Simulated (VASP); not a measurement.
# CoOs (P-6m2) in VASP: notebook

The runs below take CoOs through single point, with PBEsol.

Everything below comes from runs of VASP 6.6.1. Logs are shortened: lines on timing, memory, paths and dates and some standing lists are left out, and cuts for length are marked.

## 1. The cell of the first run

The structure is hexagonal, space group P-6m2 (No. 187). The conventional cell has a = 2.635 Å, b = 2.635 Å, c = 4.061 Å, α = 90.00°, β = 90.00°, γ = 120.00°. Co (site symmetry -6m2) has 6 Os at 2.54 Å and 6 Co at 2.64 Å within 3.3 Å. Within 3.3 Å of Os (site symmetry -6m2) lie 6 Co at 2.54 Å and 6 Os at 2.64 Å.

## 2. Single point, PBEsol (12.21 Å³/atom)

The input, INCAR:

```
SYSTEM = CoOs
ALGO = Normal
EDIFF = 1E-6
ENCUT = 690
GGA = PS
GGA_COMPAT = .False.
ISIF = 2
ISMEAR = -1
LASPH = .True.
LCHARG = .False.
LREAL = .False.
LWAVE = .False.
NBANDS = 24
NELM = 120
PREC = Accurate
SIGMA = 0.1
```

The input, KPOINTS:

```
k-points
0
Gamma
  14 14 8
  0 0 0
```

The input, POSCAR:

```
CoOs
1.0
    2.6351711536      0.0000000000      0.0000000000
   -1.3175855768      2.2821251624      0.0000000000
    0.0000000000      0.0000000000      4.0609210312
Co Os
1 1
Direct
    0.6666666667      0.3333333333      0.5000000000
    0.3333333333      0.6666666667      0.0000000000
```

Potentials or basis: VASP PAW PBE potentials, release 64 (Co_sv, Os_sv_GW).

Run with:

```console
cat potpaw_PBE.64/Co_sv/POTCAR potpaw_PBE.64/Os_sv_GW/POTCAR > POTCAR
mpirun -np 1 vasp_std > vasp.out
```

OUTCAR:

```text
SYSTEM = CoOs
   EDIFF = 1E-6
   ENCUT = 690
   GGA = PS
   ISIF = 2
   ISMEAR = -1
   LASPH = .True.
   LREAL = .False.
   NELM = 120
   PREC = Accurate

 ion  position               nearest neighbor table
   1  0.667  0.333  0.500-   2 2.54   2 2.54   2 2.54   2 2.54   2 2.54   2 2.54
   2  0.333  0.667  0.000-   1 2.54   1 2.54   1 2.54   1 2.54   1 2.54   1 2.54

  LATTYP: Found a hexagonal cell.
 ALAT       =     2.6351711536
 C/A-ratio  =     1.5410464044

  Lattice vectors:

 A1 = (   2.6351711536,   0.0000000000,   0.0000000000)
 A2 = (  -1.3175855768,   2.2821251624,   0.0000000000)
 A3 = (   0.0000000000,   0.0000000000,   4.0609210312)

Analysis of symmetry for initial positions (statically):
=====================================================================
 Subroutine PRICEL returns:
 Original cell was already a primitive cell.

 Routine SETGRP: Setting up the symmetry group for a
 hexagonal supercell.

 Subroutine GETGRP returns: Found 12 space group operations
 (whereof 12 operations were pure point group operations)
 out of a pool of 24 trial point group operations.

The static configuration has the point symmetry D_3h.

Analysis of symmetry for dynamics (positions and initial velocities):
=====================================================================
 Subroutine PRICEL returns:
 Original cell was already a primitive cell.

 Routine SETGRP: Setting up the symmetry group for a
 hexagonal supercell.

 Subroutine GETGRP returns: Found 12 space group operations
 (whereof 12 operations were pure point group operations)
 out of a pool of 24 trial point group operations.

The dynamic configuration has the point symmetry D_3h.

 Subroutine INISYM returns: Found 12 space group operations
 (whereof 12 operations are pure point group operations),
 and found     1 'primitive' translations

----------------------------------------------------------------------------------------

                                     Primitive cell

  volume of cell :      24.4215

  direct lattice vectors                    reciprocal lattice vectors
     2.635171154  0.000000000  0.000000000     0.379481993  0.219094031  0.000000000
    -1.317585577  2.282125162  0.000000000     0.000000000  0.438188061  0.000000000
     0.000000000  0.000000000  4.060921031     0.000000000  0.000000000  0.246249556

  length of vectors
     2.635171154  2.635171154  4.060921031     0.438188061  0.438188061  0.246249556

  position of ions in fractional coordinates (direct lattice)
     0.666666667  0.333333333  0.500000000
     0.333333333  0.666666667  0.000000000

  ion indices of the primitive-cell ions
   primitive index   ion index
                 1           1
                 2           2

----------------------------------------------------------------------------------------

 KPOINTS: k-points

Automatic generation of k-mesh.
 Grid dimensions read from file:
 generate k-points for:   14   14    8

 Generating k-lattice:

  Cartesian coordinates                     Fractional coordinates (reciprocal lattice)
     0.027105857  0.015649574  0.000000000     0.071428571  0.000000000  0.000000000
     0.000000000  0.031299147  0.000000000     0.000000000  0.071428571  0.000000000
     0.000000000  0.000000000  0.030781194     0.000000000  0.000000000  0.125000000

  Length of vectors
     0.031299147  0.031299147  0.030781194

  Shift w.r.t. Gamma in fractional coordinates (k-lattice)
     0.000000000  0.000000000  0.000000000

 Subroutine IBZKPT returns following result:
 ===========================================

 Found    120 irreducible k-points:

 Following reciprocal coordinates:
            Coordinates               Weight
  0.000000  0.000000  0.000000      1.000000
  0.071429  0.000000  0.000000      6.000000
  0.142857  0.000000  0.000000      6.000000
  0.214286  0.000000  0.000000      6.000000
  0.285714  0.000000  0.000000      6.000000
  0.357143  0.000000  0.000000      6.000000
[... 16 lines left out ...]
  0.285714  0.285714  0.000000      6.000000
  0.357143  0.285714  0.000000      6.000000
 [... further k-points ...]
   k-points           NKPTS =    120   k-points in BZ     NKDIM =    120   number of bands    NBANDS=     24
   number of dos      NEDOS =    301   number of ions     NIONS =      2
   total plane-waves  NPLWV =  20736
   dimension x,y,z NGX =    24 NGY =   24 NGZ =   36
   dimension x,y,z NGXF=    48 NGYF=   48 NGZF=   72
   ions per type =               1   1
   NGX,Y,Z   is equivalent  to a cutoff of  15.14, 15.14, 14.74 a.u.
   NGXF,Y,Z  is equivalent  to a cutoff of  30.28, 30.28, 29.48 a.u.
 SYSTEM =  CoOs
   PREC   = accura    normal or accurate (medium, high low for compatibility)
   ISTART =      0    job   : 0-new  1-cont  2-samecut
   ICHARG =      2    charge: 1-file 2-atom 10-const
   ISPIN  =      1    spin polarized calculation?
   LNONCOLLINEAR =      F non collinear calculations
   LSORBIT =      F    spin-orbit coupling
   LASPH  =      T    aspherical Exc in radial PAW
   ENCUT  =  690.0 eV  50.71 Ry    7.12 a.u.   5.64  5.64  8.70*2*pi/ulx,y,z
   NELM   =    120;   NELMIN=  2; NELMDL= -5     # of ELM steps
   EDIFF  = 0.1E-05   stopping-criterion for ELM
   LREAL  =      F    real-space projection
   EDIFFG = 0.1E-04   stopping-criterion for IOM
   NSW    =      0    number of steps for IOM
   IBRION =     -1    ionic relax: 0-MD 1-quasi-New 2-CG
   NFREE  =      0    steps in history (QN), initial steepest desc. (CG)
   ISIF   =      2    stress and relaxation
   ISYM   =      2    0-nonsym 1-usesym 2-fastsym
   POTIM  = 0.5000    time-step for ionic-motion
   TEBEG  =    0.0;   TEEND  =   0.0 temperature during run
   PSTRESS=    0.0 pullay stress
   NELECT =      33.0000    total number of electrons
   NUPDOWN=      -1.0000    fix difference up-down
   EMIN   =  10.00;   EMAX   =-10.00  energy-range for DOS
   EFERMI =   0.00;   METHOD = LEGACY
   ISMEAR =    -1;   SIGMA  =   0.10  broadening in eV -4-tet -1-fermi 0-gaus
   EFERMI_NEDOS =   21; number of points for ismear=-14 and -15
   IALGO  =     38    algorithm
   IMIX   =      4    mixing-type and parameters
     AMIX     =   0.40;   BMIX     =  1.00
     AMIX_MAG =   1.60;   BMIX_MAG =  1.00
  volume/ion in A,a.u.               =      12.21        82.40
  Fermi-wavevector in a.u.,A,eV,Ry     =   1.809903  3.420220 44.569249  3.275747
  Thomas-Fermi vector in A             =   2.868676
   LORBIT       =      0    0 simple, 1 ext, 2 COOP (PROOUT), +10 PAW based schemes
   GGA     = PS    functional components
   LHFCALC =     F    Hartree Fock is set to
   AEXX    =    0.0000 exact exchange contribution
   IVDW    =     0    specifies the selected vdW correction
   LEPSILON=     F    determine dielectric tensor
   LRPA    =     F    only Hartree local field effects (RPA)
 non-spin polarized calculation
  energy-cutoff  :      690.00
  volume of cell :       24.42
 maximum number of plane-waves:      1025
 NGX is ok and might be reduce to    24
   NGX = 11   NGY = 11   NGZ = 17

 number of electron      33.0000020 magnetization

 Free energy of the ion-electron system (eV)
  ---------------------------------------------------
  ext. energy  EPLUGINS =         0.00000000
  ---------------------------------------------------
  free energy    TOTEN  =       -20.95822566 eV

  energy without entropy =      -20.86838843  energy(sigma->0) =      -20.91330704

 E-fermi :  13.1200     XC(G=0): -14.5609

 val. band max:       13.1167481465   @ k =   0.4286   0.0714   0.0000
 cond. band min:      13.1314424548   @ k =   0.2857   0.2857   0.0000
 fundamental gap:      0.0146943083
 Fermi energy:        13.1200266490

 k-point     1 :       0.0000    0.0000    0.0000
  band No.  band energies     occupation
      1     -81.7222      2.00000
      2     -73.5558      2.00000
      3     -45.3280      2.00000
      4     -44.9765      2.00000
      5     -44.9765      2.00000
      6     -32.9181      2.00000
[... 16 lines left out ...]
     23      33.2649      0.00000
     24      34.8205      0.00000

 k-point     2 :       0.0714    0.0000    0.0000
  band No.  band energies     occupation
      1     -81.7213      2.00000
      2     -73.5513      2.00000
      3     -45.3269      2.00000
      4     -44.9836      2.00000
      5     -44.9782      2.00000
      6     -32.9112      2.00000
[... 16 lines left out ...]
     23      32.7019      0.00000
     24      33.4412      0.00000

 k-point     3 :       0.1429    0.0000    0.0000
  band No.  band energies     occupation
      1     -81.7189      2.00000
      2     -73.5383      2.00000
      3     -45.3238      2.00000
      4     -45.0029      2.00000
      5     -44.9831      2.00000
      6     -32.8916      2.00000
[... 16 lines left out ...]
     23      30.6422      0.00000
     24      31.9192      0.00000

 k-point     4 :       0.2143    0.0000    0.0000
  band No.  band energies     occupation
      1     -81.7153      2.00000
      2     -73.5196      2.00000
      3     -45.3191      2.00000
      4     -45.0306      2.00000
      5     -44.9901      2.00000
      6     -32.8633      2.00000
[... 16 lines left out ...]
     23      30.1611      0.00000
     24      31.3187      0.00000

 k-point     5 :       0.2857    0.0000    0.0000
  band No.  band energies     occupation
      1     -81.7114      2.00000
      2     -73.4986      2.00000
      3     -45.3139      2.00000
      4     -45.0612      2.00000
      5     -44.9977      2.00000
      6     -33.0219      2.00000
[... 16 lines left out ...]
     23      28.5314      0.00000
     24      30.1298      0.00000

 k-point     6 :       0.3571    0.0000    0.0000
  band No.  band energies     occupation
      1     -81.7079      2.00000
      2     -73.4797      2.00000
      3     -45.3091      2.00000
      4     -45.0887      2.00000
      5     -45.0047      2.00000
      6     -33.2299      2.00000
[... 16 lines left out ...]
     23      27.0920      0.00000
     24      29.4939      0.00000
[... 379 lines left out ...]
 k-point    21 :       0.2857    0.2143    0.0000
  band No.  band energies     occupation
      1     -81.7046      2.00000
      2     -73.4618      2.00000
      3     -45.3045      2.00000
      4     -45.0906      2.00000
      5     -45.0352      2.00000
      6     -33.2399      2.00000
[... 16 lines left out ...]
     23      24.3175      0.00000
     24      29.4666      0.00000

 k-point    22 :       0.3571    0.2143    0.0000
  band No.  band energies     occupation
      1     -81.7032      2.00000
      2     -73.4547      2.00000
      3     -45.3026      2.00000
      4     -45.0956      2.00000
      5     -45.0431      2.00000
      6     -33.2766      2.00000
[... 16 lines left out ...]
     23      25.3361      0.00000
     24      28.4780      0.00000

 k-point    23 :       0.2857    0.2857    0.0000
  band No.  band energies     occupation
      1     -81.7030      2.00000
      2     -73.4537      2.00000
      3     -45.3025      2.00000
      4     -45.0881      2.00000
      5     -45.0529      2.00000
      6     -33.2174      2.00000
[... 16 lines left out ...]
     23      25.8581      0.00000
     24      28.7981      0.00000

 k-point    24 :       0.3571    0.2857    0.0000
  band No.  band energies     occupation
      1     -81.7025      2.00000
      2     -73.4507      2.00000
      3     -45.3016      2.00000
      4     -45.0834      2.00000
      5     -45.0627      2.00000
      6     -33.1826      2.00000
[... 16 lines left out ...]
     23      27.0951      0.00000
     24      28.1752      0.00000

 [... further k-points ...]
[... 5 lines left out ...]
  --------------------------------------------------------------------------------------
  -------------------------------------------------------------------------------------
  Total       -0.2994092     -0.2994092     -0.3424143      0.0000000     -0.0000000     -0.0000000
  in kB      -19.6427768    -19.6427768    -22.4641296      0.0000000     -0.0000000     -0.0000000
  external PRESSURE =     -20.5832277 kB  Pullay stress =       0.0000000 kB

 VOLUME and BASIS-vectors are now :
 -----------------------------------------------------------------------------
  energy-cutoff  :      690.00
  volume of cell :       24.42
      direct lattice vectors                 reciprocal lattice vectors
     2.635171154  0.000000000  0.000000000     0.379481993  0.219094031  0.000000000
    -1.317585577  2.282125162  0.000000000     0.000000000  0.438188061  0.000000000
     0.000000000  0.000000000  4.060921031     0.000000000  0.000000000  0.246249556

 POSITION                                       TOTAL-FORCE (eV/Angst)
 -----------------------------------------------------------------------------------
      1.31759      0.76071      2.03046        -0.000000      0.000000      0.000000
     -0.00000      1.52142      0.00000         0.000000      0.000000      0.000000
 -----------------------------------------------------------------------------------
    total drift:                                0.000000     -0.000000      0.000000

  FREE ENERGIE OF THE ION-ELECTRON SYSTEM (eV)
  ---------------------------------------------------
  free  energy   TOTEN  =       -20.9582256634 eV

  energy  without entropy=      -20.8683884259  energy(sigma->0) =      -20.91330704
```

Wall time 68 s (1 thread of AMD EPYC 9R45 (Zen 5), shared host); peak memory 0.22 GiB.

What came out:

```
Free energy            : -20.9582 eV
Pressure               : -2.1 GPa
Band gap on the k mesh : zero (an odd number of electrons rules out a gap without spin polarisation)
```

Stress tensor (GPa, compression positive):
```
-1.96  0.00  0.00
 0.00 -1.96  0.00
 0.00  0.00 -2.25
```

Caveat: the PAW data sets were made with another functional, which shifts forces and pressure a little; spin-orbit coupling is left out, which moves the levels of the heavy elements; the run has no spin polarisation. Spin polarisation is off, so any magnetic state and its effect on volume and gap are missing.

## 3. Single point, PBEsol, collinear spin, ferromagnetic start (10.18 Å³/atom)

This run uses another cell than the first one, of 10.18 Å³/atom.

The input, INCAR:

```
SYSTEM = CoOs
ALGO = Normal
EDIFF = 1E-6
ENCUT = 520
GGA = PS
ISIF = 2
ISMEAR = -1
ISPIN = 2
LASPH = .True.
LCHARG = .False.
LMAXMIX = 4
LORBIT = 11
LREAL = .False.
LWAVE = .False.
MAGMOM = 2 0
NBANDS = 20
NELM = 150
PREC = Accurate
SIGMA = 0.1
```

KPOINTS is that of step 2.

The input, POSCAR:

```
CoOs
1.0
    2.4797909978      0.0000000000      0.0000000000
   -1.2398954989      2.1475620002      0.0000000000
    0.0000000000      0.0000000000      3.8214730008
Co Os
1 1
Direct
    0.6666666667      0.3333333333      0.5000000000
    0.3333333333      0.6666666667      0.0000000000
```

Potentials or basis: VASP PAW PBE potentials, release 64 (Co, Os).

Run with:

```console
cat potpaw_PBE.64/Co/POTCAR potpaw_PBE.64/Os/POTCAR > POTCAR
mpirun -np 1 vasp_std > vasp.out
```

Wall time 55 s (1 thread of Oxide Virtual Turin-like, shared host); peak memory 0.16 GiB.

Results (log left out):

- Free energy: -18.7348 eV
- Pressure: 97.0 GPa
- Net moment: 0.01 μB per cell

Stress tensor (GPa, compression positive):
```
98.60  0.00  0.00
 0.00 98.60  0.00
 0.00  0.00 93.72
```

Levels at points of the mesh, in eV from the Fermi level:
Spin up:
```tsv
k point	band 6	band 7	band 8	band 9	band 10	band 11
(0.00, 0.00, 0.00)	-2.09	-2.09	-2.06	-2.06	0.36	1.63
(0.50, 0.00, 0.00)	-2.52	-1.97	-0.11	1.95	2.81	4.19
(0.00, 0.00, 0.50)	-3.09	-2.80	-2.80	-0.54	-0.54	1.57
(0.50, 0.00, 0.50)	-1.18	-1.05	0.02	0.49	1.89	3.52
```
Spin down:
| k point | band 4 | band 5 | band 6 | band 7 | band 8 | band 9 | band 10 | band 11 | band 12 | band 13 |
| --- | --- | --- | --- | --- | --- | --- | --- | --- | --- | --- |
| (0.00, 0.00, 0.00) | -3.68 | -2.63 | -2.08 | -2.08 | -2.05 | -2.05 | 0.36 | 1.63 | 1.63 | 11.38 |
| (0.50, 0.00, 0.00) | -3.74 | -3.23 | -2.52 | -1.96 | -0.09 | 1.95 | 2.82 | 4.19 | 7.77 | 11.31 |
| (0.00, 0.00, 0.50) | -4.16 | -4.16 | -3.08 | -2.79 | -2.79 | -0.53 | -0.53 | 1.57 | 1.57 | 15.07 |
| (0.50, 0.00, 0.50) | -4.11 | -1.86 | -1.17 | -1.05 | 0.04 | 0.49 | 1.90 | 3.52 | 4.22 | 10.77 |

Caveat: the cell stands under pressure; the moments typed at the start vanished in this run; the PAW data sets were made with another functional, which shifts forces and pressure a little; spin-orbit coupling is left out, which moves the levels of the heavy elements.
